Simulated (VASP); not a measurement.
# NaAl15HO24 (a cell with a defect) in VASP: notebook, part 2 of 2

VASP 6.6.1.

## 3. Single point, PBE

INCAR

```
SYSTEM = NaAl15HO24
PREC = Accurate
ENCUT = 520
EDIFF = 1E-6
ISMEAR = -1
SIGMA = 0.01
LREAL = Auto
LASPH = .True.
NELM = 120
ALGO = Normal
ISIF = 2
LWAVE = .False.
LCHARG = .False.
GGA = PE
NBANDS = 124
NELECT = 196.0
GGA_COMPAT = .False.
```

KPOINTS

```
regular mesh
0
Gamma
  1 1 1
  0 0 0
```

POSCAR

```
NaAl15HO24
1.0
    2.4039417622      1.3879164235      4.3742070937
   -4.8078835245      2.7758328471      8.7484141875
    0.0000000000     -5.5516656942      8.7484141875
Al Na O H
15 1 24 1
Direct
    0.6800555673      0.3356595284      0.3246060265
    0.1488431779      0.0753525716      0.0740468542
    0.3530803153      0.1758634880      0.1745543450
    0.6498280615      0.3192515673      0.8296931607
    0.8441114985      0.4249365468      0.9342905423
    0.1336241982      0.0638109157      0.5864788121
    0.3637610177      0.1662518622      0.6784329492
    0.6424394373      0.8312606616      0.3255018319
    0.8613707853      0.9245328497      0.4280240659
    0.1513715501      0.5712224100      0.0789896141
    0.3490869982      0.6820960272      0.1767712794
    0.6512235660      0.8224241542      0.8265551951
    0.8476675692      0.9244783755      0.9320599764
    0.1467119200      0.5708348510      0.5747670597
    0.3554216507      0.6734564264      0.6814603924
    0.8595652043      0.4419194429      0.4380068902
    0.4418623180      0.0315388439      0.3778421617
    0.9459555841      0.1277307172      0.2810095794
    0.0759517870      0.3741030438      0.2095769091
    0.7524864020      0.2213117114      0.0287002267
    0.3121774494      0.2593955022      0.4597668504
    0.5577004606      0.4735917425      0.1285446610
    0.4473013012      0.0249062995      0.8776627599
    0.9473580116      0.1229302344      0.7771114813
    0.0538835132      0.3709378319      0.7151192743
    0.7556765785      0.2072016549      0.5354942440
    0.2489154997      0.2754777841      0.9713441425
    0.4872069980      0.4748881457      0.6598286296
    0.4118475050      0.5325062289      0.3763461805
    0.9484333293      0.6589166362      0.2493202718
    0.0577108721      0.8817145930      0.2234521517
    0.7504646121      0.7220901944      0.0311828623
    0.2520698988      0.7766685797      0.4752791658
    0.5551858562      0.9770754783      0.1253045335
    0.4494840799      0.5271146845      0.8794815857
    0.9279980514      0.6229928832      0.7844002635
    0.0548295267      0.8673474232      0.7286364544
    0.7499901003      0.7200465005      0.5275841503
    0.2530050499      0.7806703631      0.9669369761
    0.5554470099      0.9617452088      0.6315425388
    0.4153764335      0.2054673406      0.3787903679
```

Potentials or basis: VASP PAW PBE potentials, release 64 (Al, Na_pv, O, H).

Run with:

```
cat potpaw_PBE.64/Al/POTCAR potpaw_PBE.64/Na_pv/POTCAR potpaw_PBE.64/O/POTCAR potpaw_PBE.64/H/POTCAR > POTCAR
mpirun -np 1 vasp_gam > vasp.out
```

It took 5.8 min on 1 thread of Intel Xeon Platinum 8488C (Sapphire Rapids), shared host; peak memory 0.54 GiB.

Results (log left out):

```yaml
Free_energy: -296.7425 eV
Largest_force: 0.845 eV/Å
```

Forces on the atoms (eV/Å):
```
Al  -0.156 -0.106  0.005
Al  -0.137  0.125 -0.043
Al   0.053  0.208 -0.079
Al  -0.009 -0.096 -0.010
Al   0.182  0.113 -0.095
Al   0.049 -0.024  0.051
Al  -0.115 -0.043  0.028
Al   0.102 -0.149 -0.007
Al   0.043 -0.127  0.071
Al  -0.181  0.076  0.008
Al   0.072 -0.040  0.159
Al   0.007 -0.017 -0.064
Al   0.038 -0.015  0.004
Al   0.035  0.024 -0.232
Al   0.033  0.060  0.074
Na  -0.007 -0.037 -0.055
O    0.163 -0.415  0.062
O   -0.187  0.336  0.041
O    0.344 -0.403 -0.069
O    0.383 -0.752 -0.036
O   -0.039  0.663 -0.073
O   -0.126  0.329  0.034
O    0.198 -0.398  0.064
O   -0.236  0.374 -0.021
O    0.274 -0.256 -0.045
O    0.161 -0.534  0.117
O   -0.310  0.630  0.187
O   -0.456  0.343 -0.060
O    0.000 -0.209 -0.033
O   -0.066  0.118  0.055
O    0.218 -0.377 -0.010
O    0.368 -0.739 -0.016
O   -0.477  0.669 -0.001
O   -0.180  0.359 -0.020
O    0.266 -0.459  0.023
O   -0.260  0.445  0.185
O    0.230 -0.347 -0.083
O    0.341 -0.618 -0.036
O   -0.276  0.788 -0.020
O   -0.285  0.480 -0.053
H   -0.057  0.023 -0.005
```

Levels at points of the mesh, in eV from the Fermi level:
```tsv
k point	band 96	band 97	band 98	band 99	band 100	band 101
(0.00, 0.00, 0.00)	-0.10	-0.07	-0.02	0.02	5.92	8.78
```

Caveat: the k points lie up to 1.22 Å⁻¹ apart; the cell carries a net charge on a neutralising background, which shifts energy and pressure; the cell is charged against a uniform background, so pressure and absolute levels hang on convention.

## 4. Single point, PBE

INCAR

```
ALGO = Normal
EDIFF = 1E-6
ENCUT = 520
GGA = PE
GGA_COMPAT = F
ISIF = 2
ISMEAR = 0
LASPH = T
LCHARG = F
LREAL = Auto
LWAVE = F
NBANDS = 124
NELECT = 198.0
NELM = 120
PREC = Accurate
SIGMA = 0.01
```

KPOINTS

```
Automatic mesh
0
Gamma
  1 1 1
  0.25 0.25 0.25
```

POSCAR

```
NaAl15HO24
1.0
    2.4039417600      1.3879164200      4.3742070900
   -4.8078835200      2.7758328500      8.7484141900
    0.0000000000     -5.5516656900      8.7484141900
Al Na O H
15 1 24 1
Direct
    0.6813624059      0.3371870410      0.3262714106
    0.1454903657      0.0779836284      0.0753868558
    0.3518505348      0.1777181363      0.1726688617
    0.6456854139      0.3251666606      0.8258139822
    0.8435388545      0.4295488147      0.9306672919
    0.1311629976      0.0650261656      0.5869210981
    0.3669150387      0.1678102277      0.6784351356
    0.6501669586      0.8258060784      0.3251061071
    0.8605974194      0.9233805984      0.4293243232
    0.1426301682      0.5744203283      0.0832702048
    0.3416226953      0.6810385932      0.1783938406
    0.6480018752      0.8209737301      0.8279930389
    0.8505077365      0.9230878334      0.9326070255
    0.1592863546      0.5686981287      0.5755825693
    0.3524197485      0.6706861258      0.6832562519
    0.8649010902      0.4383336196      0.4366421086
    0.4407215410      0.0333661520      0.3774960418
    0.9461651751      0.1266203411      0.2798511285
    0.0773754885      0.3736139644      0.2104894480
    0.7516072135      0.2222872149      0.0275828416
    0.3156693681      0.2592146369      0.4602343567
    0.5601505047      0.4725299720      0.1289059458
    0.4458389042      0.0275593167      0.8783811726
    0.9480932831      0.1244866774      0.7769298840
    0.0564045202      0.3715828462      0.7176754569
    0.7568759844      0.2075767908      0.5358650307
    0.2478876804      0.2768931531      0.9718245443
    0.5056419535      0.4770069938      0.6529760045
    0.4154316040      0.5329373339      0.3765659858
    0.9467086657      0.6547621988      0.2535921446
    0.0560961529      0.8826844855      0.2239175774
    0.7453577847      0.7241521144      0.0307357945
    0.2532648443      0.7795884581      0.4741725698
    0.5556391532      0.9777485351      0.1254671998
    0.4424120131      0.5293857001      0.8826673874
    0.9264356351      0.6273472106      0.7837341853
    0.0533843505      0.8692747809      0.7280284802
    0.7506382690      0.7223992000      0.5294154152
    0.2537777633      0.7851252892      0.9658491048
    0.5551516394      0.9644970528      0.6306516032
    0.4235448959      0.2025463667      0.3810050911
```

Run with:

```
cat potpaw_PBE.64/Al/POTCAR potpaw_PBE.64/Na_pv/POTCAR potpaw_PBE.64/O/POTCAR potpaw_PBE.64/H/POTCAR > POTCAR
mpirun -np 1 vasp_std > vasp.out
```

Wall time 3.2 min (1 thread of Intel Xeon Platinum 8488C (Sapphire Rapids), shared host); peak memory 0.56 GiB.

It converged, with:

```
Free energy   : -287.3023 eV
Largest force : 0.097 eV/Å
```

Forces on the atoms (eV/Å):
```
Al  -0.015  0.004 -0.002
Al   0.006  0.013 -0.016
Al   0.003  0.007  0.006
Al   0.012 -0.002 -0.016
Al   0.002  0.006  0.012
Al   0.001 -0.001  0.000
Al  -0.032 -0.006 -0.004
Al  -0.007 -0.012 -0.014
Al   0.006  0.004  0.007
Al  -0.003 -0.007 -0.006
Al   0.010  0.003  0.013
Al  -0.002 -0.003 -0.004
Al  -0.004 -0.006  0.013
Al  -0.001  0.007  0.001
Al  -0.002 -0.002  0.011
Na   0.007 -0.009 -0.006
O   -0.001 -0.005  0.003
O   -0.013 -0.022 -0.001
O    0.010  0.006 -0.009
O    0.003 -0.005 -0.001
O    0.018 -0.036  0.089
O    0.010 -0.001  0.011
O    0.002  0.001  0.004
O    0.000 -0.007  0.006
O    0.001 -0.007  0.004
O    0.024  0.010 -0.017
O   -0.002  0.002  0.002
O   -0.023 -0.045  0.000
O   -0.010  0.005 -0.008
O   -0.021  0.041  0.006
O    0.004 -0.002  0.001
O   -0.002 -0.007 -0.001
O   -0.009  0.002  0.003
O    0.001  0.000  0.003
O   -0.005  0.002 -0.004
O    0.002  0.004 -0.001
O    0.001  0.010 -0.001
O    0.001 -0.004  0.001
O   -0.001  0.003  0.001
O    0.002  0.015 -0.014
H    0.028  0.042 -0.071
```

Levels at points of the mesh, in eV from the Fermi level:
```csv
k point,band 96,band 97,band 98,band 99,band 100,band 101,band 102,band 103
"(0.25, 0.25, 0.25)",-0.62,-0.55,-0.28,-0.06,6.15,8.16,8.51,8.58
```

Caveat: the k points lie up to 1.22 Å⁻¹ apart; the cell carries a net charge on a neutralising background, which shifts energy and pressure; the cell is charged against a uniform background, so pressure and absolute levels hang on convention.
